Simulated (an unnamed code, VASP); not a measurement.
# ZnGeP2 in two plane-wave programs, part 2 of 2

One calculation is typed for both programs; each brings its own data sets. How far apart do they land? The cell is taken from a series of runs on this material, whose earlier steps may have relaxed, scaled, displaced or heated it; both programs get it as it stands.

VASP 6.6.1 and the unnamed code.

So far: Set-up; VASP: relaxation of cell and atoms, PBE with D3(BJ), pair 1; the unnamed code: relaxation of cell and atoms, PBE with D3(BJ), pair 1; Comparison.

## (5) the unnamed code: relaxation of cell and atoms, PBE with D3(BJ), pair 2

Level of this step: the unnamed code beside VASP: Kohn-Sham DFT, plane waves, PBE with D3(BJ) (unnamed code).

The relaxed volume is the usual yardstick between codes: in a stiff, nearly cubic crystal its relative difference is about their pressure difference at one cell divided by the bulk modulus.

The cell is taken from a series of runs on this material, whose earlier steps may have relaxed, scaled, displaced or heated it; both programs get it as it stands.

input.yaml

```yaml
crystal:
  lattice:
    - [-2.7157877581, 2.7157877581, 5.3562933947]
    - [2.7157877581, -2.7157877581, 5.3562933947]
    - [2.7157877581, 2.7157877581, -5.3562933947]
  atoms:
    - { symbol: Zn, position: [0.0, 0.0, 0.0] }
    - { symbol: Zn, position: [0.75, 0.25, 0.5] }
    - { symbol: Ge, position: [0.5, 0.5, 0.0] }
    - { symbol: Ge, position: [0.25, 0.75, 0.5] }
    - { symbol: P, position: [0.375, 0.3773405766, 0.5023405766] }
    - { symbol: P, position: [0.6226594234, 0.125, 0.9976594234] }
    - { symbol: P, position: [0.875, 0.8726594234, 0.4976594234] }
    - { symbol: P, position: [0.1273405766, 0.625, 0.0023405766] }
kpoints:
  mp_grid: { grid: [6, 6, 6] }
hamiltonian:
  xc: pbe
  dispersion: d3bj
  pseudopotentials: { kind: paw, paw: { folder: soft_1 } }
scf:
  occupations: { method: fixed }
output:
  forces: true
  stress: true
  eigenvalues: true
relax:
  adjacent_minimum: "off"
  f_tol: 0.001
  max_steps: 60
  cell: { stress_tol: 0.01 }
```

Started as:

```console
> dft run input.yaml --threads 16 --pin off --max-ram 61440MiB --backend cuda --events-out ev --progress --plain --runs-dir out --max-vram 78GiB
```

Numbers of over 12 decimals in the logs are rounded to 6 here.

The log of the run:

```text
[...]
GPU FFT provider: cuFFT
GPU libraries: cuBLAS 13.8.1, cuFFT 12.4.0, cuSOLVER 12.3.2
[...]
Crystal: 8 atoms, lattice volume = 158.021 Å³
Basis set: ecut = 420 eV, 3033 PW (Γ), exchange–correlation on 90×90×90 points (8 copies of the dense FFT grid, shifted against one another)
[...]
- [2.716090, 2.716090, -5.356497]
  atoms:
    - { symbol: Zn, position: [0, 0, 0] }
    - { symbol: Zn, position: [0.750000, 0.250000, 0.500000] }
    - { symbol: Ge, position: [0.5, 0.5, 0] }
    - { symbol: Ge, position: [0.250000, 0.750000, 0.500000] }
    - { symbol: P, position: [0.375000, 0.377381, 0.502381] }
    - { symbol: P, position: [0.622619, 0.125000, 0.997619] }
    - { symbol: P, position: [0.875, 0.872619, 0.497619] }
    - { symbol: P, position: [0.127381, 0.625, 0.00238072] }
[key lines of the parts left out:]
SCF converged after 6 iterations
Free energy (F): -18255.273924 eV
Fermi energy:    7.496502 eV
P = ⅓ Tr σ = -0.0002 GPa (-0.002 kbar)
```

Run time: 3 s. Hardware: 1 × NVIDIA GB200 (shared by up to 2 runs) with 16 threads of Arm Neoverse V2, shared host; peak memory 1.1 GiB.

## (6) VASP: relaxation of cell and atoms, PBE with D3(BJ), pair 2

The same cell, functional and mesh now go to VASP, with its own data sets.

INCAR

```
SYSTEM = ZnGeP2
PREC = Accurate
ENCUT = 500
EDIFF = 1E-07
NELM = 120
ISMEAR = 0
SIGMA = 0.01
LREAL = .FALSE.
ALGO = Normal
GGA = PE
IVDW = 12
NBANDS = 44
LORBIT = 11
LWAVE = .FALSE.
LCHARG = .FALSE.
ISIF = 3
IBRION = 2
NSW = 80
EDIFFG = -0.005
LASPH = .TRUE.
GGA_COMPAT = .FALSE.
NELMIN = 4
EFERMI = MIDGAP
KPAR = 2
```

POSCAR

```
ZnGeP2
1.0
   -2.7157880000      2.7157880000      5.3562930000
    2.7157880000     -2.7157880000      5.3562930000
    2.7157880000      2.7157880000     -5.3562930000
Zn Ge P
2 2 4
Direct
    0.0000000000      0.0000000000      0.0000000000
    0.7500000467      0.2500000467      0.5000000000
    0.5000000000      0.5000000000      0.0000000000
    0.2500000467      0.7500000467      0.5000000000
    0.3749999767      0.3773405496      0.5023405730
    0.6226594504      0.1250000233      0.9976594270
    0.8750000700      0.8726594970      0.4976594270
    0.1273405963      0.6250000233      0.0023405730
```

KPOINTS

```
Automatic mesh
0
Gamma
6 6 6
0 0 0
```

The projector-augmented-wave data sets are Zn, Ge_d and P (PBE family, release 64).

Started as:

```console
> mpirun -np 2 vasp_std
```

The log of the run:

```text
[... set-up lines as in an earlier step ...]
 entering main loop
       N       E                     dE             d eps       ncg     rms          rms(c)
DAV:   1     0.681878882032E+03    0.68188E+03   -0.32724E+04  3176   0.297E+03
DAV:   2     0.892635525674E+02   -0.59262E+03   -0.57373E+03  2640   0.815E+02
DAV:   3    -0.276127822706E+02   -0.11688E+03   -0.11465E+03  2872   0.206E+02
DAV:   4    -0.355063544481E+02   -0.78936E+01   -0.78539E+01  3272   0.592E+01
[...]
DAV:  14    -0.345043308237E+02   -0.14241E-05   -0.35146E-06  3196   0.101E-02    0.207E-03
DAV:  15    -0.345043310507E+02   -0.22699E-06   -0.62583E-07  2532   0.611E-03    0.112E-03
DAV:  16    -0.345043310686E+02   -0.17832E-07   -0.43907E-08  1676   0.186E-03
   1 F= -.37222988E+02 E0= -.37222988E+02  d E =-.372230E+02
[...]
2 F= -.37223181E+02 E0= -.37223181E+02  d E =-.193322E-03
[...]
3 F= -.37223216E+02 E0= -.37223216E+02  d E =-.228709E-03
[...]
4 F= -.37223217E+02 E0= -.37223217E+02  d E =-.229022E-03
[...]
5 F= -.37223213E+02 E0= -.37223213E+02  d E =0.406118E-05
 trial-energy change:    0.000004  1 .order   -0.000011   -0.000036    0.000014
 step:   0.8166(harm=  0.8166)  dis= 0.00022  next Energy=   -37.223230 (dE=-0.131E-04)
 reached required accuracy - stopping structural energy minimisation
```

OUTCAR, selected parts (step 6):

```text
 Edisp (eV)   -2.71982

 Edisp (eV)   -2.71756

  Total      -0.01442    -0.01442    -0.03287     0.00000     0.00000     0.00000
  in kB      -0.14614    -0.14614    -0.33320     0.00000     0.00000     0.00000
  external pressure =       -0.21 kB  Pullay stress =        0.00 kB

 POSITION                                       TOTAL-FORCE (eV/Angst)
 -----------------------------------------------------------------------------------
      0.00000     -0.00000      0.00000        -0.000000     -0.000000     -0.000000
      0.00000      2.71637      2.67798        -0.000000      0.000000     -0.000000
      0.00000      0.00000      5.35597        -0.000000      0.000000     -0.000000
      2.71637      0.00000      2.67798        -0.000000     -0.000000     -0.000000
      1.37419      1.35818      1.33899        -0.000680      0.000000     -0.000000
      1.35818      4.05855     -1.33899        -0.000000      0.000680      0.000000
      1.34218      1.35818      6.69496         0.000680     -0.000000      0.000000
      1.35818     -1.34218      4.01697        -0.000000     -0.000680     -0.000000
 -----------------------------------------------------------------------------------
    total drift:                               -0.000007      0.000013     -0.000555

  FREE ENERGIE OF THE ION-ELECTRON SYSTEM (eV)
  ---------------------------------------------------
  free  energy   TOTEN  =       -37.2232126708 eV

  energy  without entropy=      -37.2232126708  energy(sigma->0) =      -37.22321267

[... 2 parts as in an earlier step ...]

[... 2 further parts left out ...]
[key lines of the parts left out:]
E-fermi :   5.0801
```

## (7) Comparison

What differs besides the data sets and the points named for the pairs above, as far as they apply: fixed occupations in the unnamed code, narrow Gaussian smearing in VASP. Total energies have different zeros and are not compared.

Both answers:

```
                                         quantity  unnamed   VASP  difference
                                      volume (Å³)  158.06  158.08     -0.01 %
edge a after relaxation, in the typed setting (Å)   6.591   6.591     +0.00 %
```

## (8) Summary of results

```yaml
difference_in_volume_relaxation_of_cell_and_atoms_pbe_with_d3_bj_pair_1: -0.029 %
difference_in_volume_relaxation_of_cell_and_atoms_pbe_with_d3_bj_pair_2: -0.011 %
```

The difference in volume is -0.029 % (relaxation of cell and atoms, PBE with D3(BJ), pair 1), within the 1.2 % picked in this series as the mark of a large difference, as far as the stopping tolerances let one tell. 1 further pair of this series is not shown here. Such differences can come from data sets, numerical settings and the points named under the comparisons, not from the functional's error against experiment.

[Lines on the potential files, build, host, timing and source positions are cut from VASP's logs without a mark.]

[Logs are printed without paths, hosts, clocks, repeated set-up lines and the standing remarks that a program may print on its own settings, such as how far it seeks lower states.]

[Hosts, paths, dates, database ids (printed as entryN), source tags and the programs' standing remarks are cut or masked in the printed files.]

[VASP runs that did not converge can be left out without a line of their own.]
